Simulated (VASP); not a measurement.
# TaTi3 (Pm-3m) in VASP: single point with r2SCAN

Aim: the single point of TaTi3 with r2SCAN.

Program: VASP 6.6.1. These are calculated values, not measurements. Logs are shortened: lines on timing, memory, paths and dates and some standing lists are left out, and cuts for length are marked.

## Step 1: The cell of the first run

Symmetry: Pm-3m, No. 221, cubic system. The conventional cell has a = 4.325 Å, b = 4.325 Å, c = 4.325 Å, α = 90.00°, β = 90.00°, γ = 90.00°. Ti (site symmetry 4/mmm) has 8 Ti at 3.06 Å and 4 Ta at 3.06 Å within 4.0 Å. Ta (site symmetry m-3m) has 12 Ti at 3.06 Å within 4.0 Å.

## Step 2: Single point, r2SCAN (Nb replaced by Ta, lengths x 1.006, strained)

The input, POSCAR:

```
TaTi3
1.0
    4.3248374173      0.0000000000      0.0000000000
    0.0000000000      4.3248374173      0.0000000000
    0.0000000000      0.0000000000      4.3248374173
Ti Ta
3 1
Direct
    0.0000000000      0.5000000000      0.5000000000
    0.5000000000      0.0000000000      0.5000000000
    0.5000000000      0.5000000000      0.0000000000
    0.0000000000      0.0000000000      0.0000000000
```

The input, INCAR.step1:

```
SYSTEM = TaTi3
  PREC = Accurate
  ENCUT = 520
  ISMEAR = 0
  SIGMA = 0.1
  LREAL = .False.
  LASPH = .True.
  NELM = 100
  NBANDS = 32
  GGA = PE
  ALGO = Normal
  EDIFF = 1E-4
  LWAVE = .True.
  LCHARG = .False.
```

The input, INCAR.step2:

```
SYSTEM = TaTi3
  PREC = Accurate
  ENCUT = 520
  EDIFF = 1E-6
  ISMEAR = 0
  SIGMA = 0.1
  LREAL = .False.
  LASPH = .True.
  NELM = 100
  ALGO = Normal
  ISIF = 2
  LWAVE = .False.
  LCHARG = .False.
  METAGGA = R2SCAN
  LMIXTAU = .True.
  NBANDS = 32
  ISTART = 1
```

The input, KPOINTS:

```
Automatic mesh
0
Gamma
  10 10 10
  0 0 0
```

Potentials or basis: VASP PAW PBE potentials, release 64 (Ti_sv, Ta_pv).

Run with:

```
cat potpaw_PBE.64/Ti_sv/POTCAR potpaw_PBE.64/Ta_pv/POTCAR > POTCAR
cp INCAR.step1 INCAR
mpirun -np 1 vasp_std > vasp.out
cp INCAR.step2 INCAR
mpirun -np 1 vasp_std > vasp.out
```

OUTCAR:

```text
SYSTEM = TaTi3
   PREC = Accurate
   ENCUT = 520
   EDIFF = 1E-6
   ISMEAR = 0
   LREAL = .False.
   LASPH = .True.
   NELM = 100
   ISIF = 2
   METAGGA = R2SCAN
   ISTART = 1

 ion  position               nearest neighbor table
   1  0.000  0.500  0.500-   4 3.06   4 3.06   4 3.06   4 3.06
   2  0.500  0.000  0.500-   4 3.06   4 3.06   4 3.06   4 3.06
   3  0.500  0.500  0.000-   4 3.06   4 3.06   4 3.06   4 3.06
   4  0.000  0.000  0.000-   1 3.06   2 3.06   3 3.06   1 3.06   2 3.06   1 3.06   3 3.06   1 3.06
                             2 3.06   3 3.06   2 3.06   3 3.06

  LATTYP: Found a simple cubic cell.
 ALAT       =     4.3248374173

  Lattice vectors:

 A1 = (   4.3248374173,   0.0000000000,   0.0000000000)
 A2 = (   0.0000000000,   4.3248374173,   0.0000000000)
 A3 = (   0.0000000000,   0.0000000000,   4.3248374173)

Analysis of symmetry for initial positions (statically):
=====================================================================
 Subroutine PRICEL returns:
 Original cell was already a primitive cell.

 Routine SETGRP: Setting up the symmetry group for a
 simple cubic supercell.

 Subroutine GETGRP returns: Found 48 space group operations
 (whereof 48 operations were pure point group operations)
 out of a pool of 48 trial point group operations.

The static configuration has the point symmetry O_h .

Analysis of symmetry for dynamics (positions and initial velocities):
=====================================================================
 Subroutine PRICEL returns:
 Original cell was already a primitive cell.

 Routine SETGRP: Setting up the symmetry group for a
 simple cubic supercell.

 Subroutine GETGRP returns: Found 48 space group operations
 (whereof 48 operations were pure point group operations)
 out of a pool of 48 trial point group operations.

The dynamic configuration has the point symmetry O_h .

 Subroutine INISYM returns: Found 48 space group operations
 (whereof 48 operations are pure point group operations),
 and found     1 'primitive' translations

----------------------------------------------------------------------------------------

                                     Primitive cell

  volume of cell :      80.8927

  direct lattice vectors                    reciprocal lattice vectors
     4.324837417  0.000000000  0.000000000     0.231222565  0.000000000  0.000000000
     0.000000000  4.324837417  0.000000000     0.000000000  0.231222565  0.000000000
     0.000000000  0.000000000  4.324837417     0.000000000  0.000000000  0.231222565

  length of vectors
     4.324837417  4.324837417  4.324837417     0.231222565  0.231222565  0.231222565

  position of ions in fractional coordinates (direct lattice)
     0.000000000  0.500000000  0.500000000
     0.500000000  0.000000000  0.500000000
     0.500000000  0.500000000  0.000000000
     0.000000000  0.000000000  0.000000000

  ion indices of the primitive-cell ions
   primitive index   ion index
                 1           1
                 2           2
                 3           3
                 4           4

----------------------------------------------------------------------------------------

 KPOINTS: Automatic mesh

Automatic generation of k-mesh.
 Grid dimensions read from file:
 generate k-points for:   10   10   10

 Generating k-lattice:

  Cartesian coordinates                     Fractional coordinates (reciprocal lattice)
     0.023122256  0.000000000  0.000000000     0.100000000  0.000000000  0.000000000
     0.000000000  0.023122256  0.000000000     0.000000000  0.100000000  0.000000000
     0.000000000  0.000000000  0.023122256     0.000000000  0.000000000  0.100000000

  Length of vectors
     0.023122256  0.023122256  0.023122256

  Shift w.r.t. Gamma in fractional coordinates (k-lattice)
     0.000000000  0.000000000  0.000000000

 Subroutine IBZKPT returns following result:
 ===========================================

 Found     56 irreducible k-points:

 Following reciprocal coordinates:
            Coordinates               Weight
  0.000000  0.000000  0.000000      1.000000
  0.100000  0.000000  0.000000      6.000000
  0.200000  0.000000  0.000000      6.000000
  0.300000  0.000000  0.000000      6.000000
  0.400000  0.000000  0.000000      6.000000
  0.500000  0.000000  0.000000      3.000000
[... 16 lines left out ...]
  0.200000  0.100000  0.100000     24.000000
  0.300000  0.100000  0.100000     24.000000
 [... further k-points ...]
   k-points           NKPTS =     56   k-points in BZ     NKDIM =     56   number of bands    NBANDS=     32
   number of dos      NEDOS =    301   number of ions     NIONS =      4
   total plane-waves  NPLWV =  32768
   dimension x,y,z NGX =    32 NGY =   32 NGZ =   32
   dimension x,y,z NGXF=    64 NGYF=   64 NGZF=   64
   ions per type =               3   1
   NGX,Y,Z   is equivalent  to a cutoff of  12.30, 12.30, 12.30 a.u.
   NGXF,Y,Z  is equivalent  to a cutoff of  24.60, 24.60, 24.60 a.u.
 SYSTEM =  TaTi3
   PREC   = accura    normal or accurate (medium, high low for compatibility)
   ISTART =      1    job   : 0-new  1-cont  2-samecut
   ICHARG =      0    charge: 1-file 2-atom 10-const
   ISPIN  =      1    spin polarized calculation?
   LNONCOLLINEAR =      F non collinear calculations
   LSORBIT =      F    spin-orbit coupling
   LASPH  =      T    aspherical Exc in radial PAW
   ENCUT  =  520.0 eV  38.22 Ry    6.18 a.u.   8.04  8.04  8.04*2*pi/ulx,y,z
   NELM   =    100;   NELMIN=  2; NELMDL=  0     # of ELM steps
   EDIFF  = 0.1E-05   stopping-criterion for ELM
   LREAL  =      F    real-space projection
   EDIFFG = 0.1E-04   stopping-criterion for IOM
   NSW    =      0    number of steps for IOM
   IBRION =     -1    ionic relax: 0-MD 1-quasi-New 2-CG
   NFREE  =      0    steps in history (QN), initial steepest desc. (CG)
   ISIF   =      2    stress and relaxation
   ISYM   =      2    0-nonsym 1-usesym 2-fastsym
   POTIM  = 0.5000    time-step for ionic-motion
   TEBEG  =    0.0;   TEEND  =   0.0 temperature during run
   PSTRESS=    0.0 pullay stress
   NELECT =      47.0000    total number of electrons
   NUPDOWN=      -1.0000    fix difference up-down
   EMIN   =  10.00;   EMAX   =-10.00  energy-range for DOS
   EFERMI =   0.00;   METHOD = LEGACY
   ISMEAR =     0;   SIGMA  =   0.10  broadening in eV -4-tet -1-fermi 0-gaus
   EFERMI_NEDOS =   21; number of points for ismear=-14 and -15
   IALGO  =     38    algorithm
   IMIX   =      4    mixing-type and parameters
     AMIX     =   0.40;   BMIX     =  1.00
     AMIX_MAG =   1.60;   BMIX_MAG =  1.00
  volume/ion in A,a.u.               =      20.22       136.47
  Fermi-wavevector in a.u.,A,eV,Ry     =   1.366064  2.581486 25.390246  1.866130
  Thomas-Fermi vector in A             =   2.492237
   LORBIT       =      0    0 simple, 1 ext, 2 COOP (PROOUT), +10 PAW based schemes
   METAGGA = R2SCAN    functional components
   LHFCALC =     F    Hartree Fock is set to
   AEXX    =    0.0000 exact exchange contribution
   IVDW    =     0    specifies the selected vdW correction
   LEPSILON=     F    determine dielectric tensor
   LRPA    =     F    only Hartree local field effects (RPA)
 non-spin polarized calculation
 Gauss-broadening in eV      SIGMA  =   0.10
  energy-cutoff  :      520.00
  volume of cell :       80.89
 maximum number of plane-waves:      2224
   NGX = 17   NGY = 17   NGZ = 17

 number of electron      47.0000006 magnetization

 Free energy of the ion-electron system (eV)
  ---------------------------------------------------
  ext. energy  EPLUGINS =         0.00000000
  ---------------------------------------------------
  free energy    TOTEN  =       -86.54462073 eV

  energy without entropy =      -86.51256246  energy(sigma->0) =      -86.52859160

 E-fermi :   6.2113     XC(G=0): -12.0355

 val. band max:        6.1989380277   @ k =   0.5000   0.5000   0.1000
 cond. band min:       6.2159443501   @ k =   0.5000   0.2000   0.2000
 fundamental gap:      0.0170063224
 Fermi energy:         6.2113343739

 k-point     1 :       0.0000    0.0000    0.0000
  band No.  band energies     occupation
      1     -53.1633      2.00000
      2     -53.0958      2.00000
      3     -53.0958      2.00000
      4     -29.3177      2.00000
      5     -29.3177      2.00000
      6     -29.3177      2.00000
[... 24 lines left out ...]
     31       9.4406      0.00000
     32       9.5364      0.00000

 k-point     2 :       0.1000    0.0000    0.0000
  band No.  band energies     occupation
      1     -53.1618      2.00000
      2     -53.0974      2.00000
      3     -53.0959      2.00000
      4     -29.3157      2.00000
      5     -29.3157      2.00000
      6     -29.3150      2.00000
[... 24 lines left out ...]
     31       9.3666      0.00000
     32       9.5379      0.00000

 k-point     3 :       0.2000    0.0000    0.0000
  band No.  band energies     occupation
      1     -53.1576      2.00000
      2     -53.1016      2.00000
      3     -53.0958      2.00000
      4     -29.3104      2.00000
      5     -29.3104      2.00000
      6     -29.3078      2.00000
[... 24 lines left out ...]
     31       9.1319      0.00000
     32       9.4704      0.00000

 k-point     4 :       0.3000    0.0000    0.0000
  band No.  band energies     occupation
      1     -53.1514      2.00000
      2     -53.1078      2.00000
      3     -53.0958      2.00000
      4     -29.3038      2.00000
      5     -29.3038      2.00000
      6     -29.2989      2.00000
[... 24 lines left out ...]
     31       8.8709      0.00000
     32       9.0520      0.00000

 k-point     5 :       0.4000    0.0000    0.0000
  band No.  band energies     occupation
      1     -53.1445      2.00000
      2     -53.1146      2.00000
      3     -53.0957      2.00000
      4     -29.2984      2.00000
      5     -29.2983      2.00000
      6     -29.2915      2.00000
[... 584 lines left out ...]
     31       8.2445      0.00000
     32       8.2895      0.00000

 k-point    22 :       0.1000    0.1000    0.1000
  band No.  band energies     occupation
      1     -53.1590      2.00000
      2     -53.0980      2.00000
      3     -53.0980      2.00000
      4     -29.3154      2.00000
      5     -29.3154      2.00000
      6     -29.3045      2.00000
[... 24 lines left out ...]
     31       9.1439      0.00000
     32       9.4893      0.00000

 k-point    23 :       0.2000    0.1000    0.1000
  band No.  band energies     occupation
      1     -53.1550      2.00000
      2     -53.1020      2.00000
      3     -53.0980      2.00000
      4     -29.3139      2.00000
      5     -29.3115      2.00000
      6     -29.2967      2.00000
[... 24 lines left out ...]
     31       8.9250      0.00000
     32       9.3277      0.00000

 k-point    24 :       0.3000    0.1000    0.1000
  band No.  band energies     occupation
      1     -53.1490      2.00000
      2     -53.1080      2.00000
      3     -53.0979      2.00000
      4     -29.3082      2.00000
      5     -29.3065      2.00000
      6     -29.2909      2.00000
[... 24 lines left out ...]
     31       8.6429      0.00000
     32       9.0334      0.00000

 [... further k-points ...]
[... 5 lines left out ...]
  --------------------------------------------------------------------------------------
  -------------------------------------------------------------------------------------
  Total       -7.3062988     -7.3062988     -7.3062988     -0.0000000     -0.0000000     -0.0000000
  in kB     -144.7100377   -144.7100377   -144.7100377     -0.0000000     -0.0000000     -0.0000000
  external PRESSURE =    -144.7100377 kB  Pullay stress =       0.0000000 kB

 VOLUME and BASIS-vectors are now :
 -----------------------------------------------------------------------------
  energy-cutoff  :      520.00
  volume of cell :       80.89
      direct lattice vectors                 reciprocal lattice vectors
     4.324837417  0.000000000  0.000000000     0.231222565  0.000000000  0.000000000
     0.000000000  4.324837417  0.000000000     0.000000000  0.231222565  0.000000000
     0.000000000  0.000000000  4.324837417     0.000000000  0.000000000  0.231222565

 POSITION                                       TOTAL-FORCE (eV/Angst)
 -----------------------------------------------------------------------------------
      0.00000      2.16242      2.16242         0.000000      0.000000      0.000000
      2.16242      0.00000      2.16242         0.000000      0.000000      0.000000
      2.16242      2.16242      0.00000         0.000000      0.000000      0.000000
      0.00000      0.00000      0.00000         0.000000      0.000000      0.000000
 -----------------------------------------------------------------------------------
    total drift:                                0.000000     -0.000000     -0.000000

  FREE ENERGIE OF THE ION-ELECTRON SYSTEM (eV)
  ---------------------------------------------------
  free  energy   TOTEN  =       -86.5446207310 eV

  energy  without entropy=      -86.5125624628  energy(sigma->0) =      -86.52859160
```

Wall time 2.9 min (1 thread of Intel Xeon 6975P-C (Granite Rapids), shared host); peak memory 0.27 GiB.

What came out:

```
Free energy            : -86.5446 eV
Pressure               : -14.5 GPa
Band gap on the k mesh : zero (an odd number of electrons rules out a gap without spin polarisation)
```

Levels at points of the mesh, in eV from the Fermi level:
```csv
k point,band 21,band 22,band 23,band 24,band 25,band 26
"(0.00, 0.00, 0.00)",-1.83,-1.83,0.80,0.80,0.80,2.25
"(0.50, 0.00, 0.00)",-0.78,-0.78,-0.43,-0.38,-0.38,1.10
"(0.50, 0.50, 0.00)",-0.70,-0.33,-0.31,-0.28,-0.07,0.11
"(0.50, 0.50, 0.50)",0.21,0.21,0.21,0.64,0.64,0.76
```

Caveat: the cell differs from its parent crystal (Nb replaced by Ta, lengths x 1.006, strained); the PAW data sets were made with another functional, which shifts forces and pressure a little; spin-orbit coupling is left out, which moves the levels of the heavy elements.
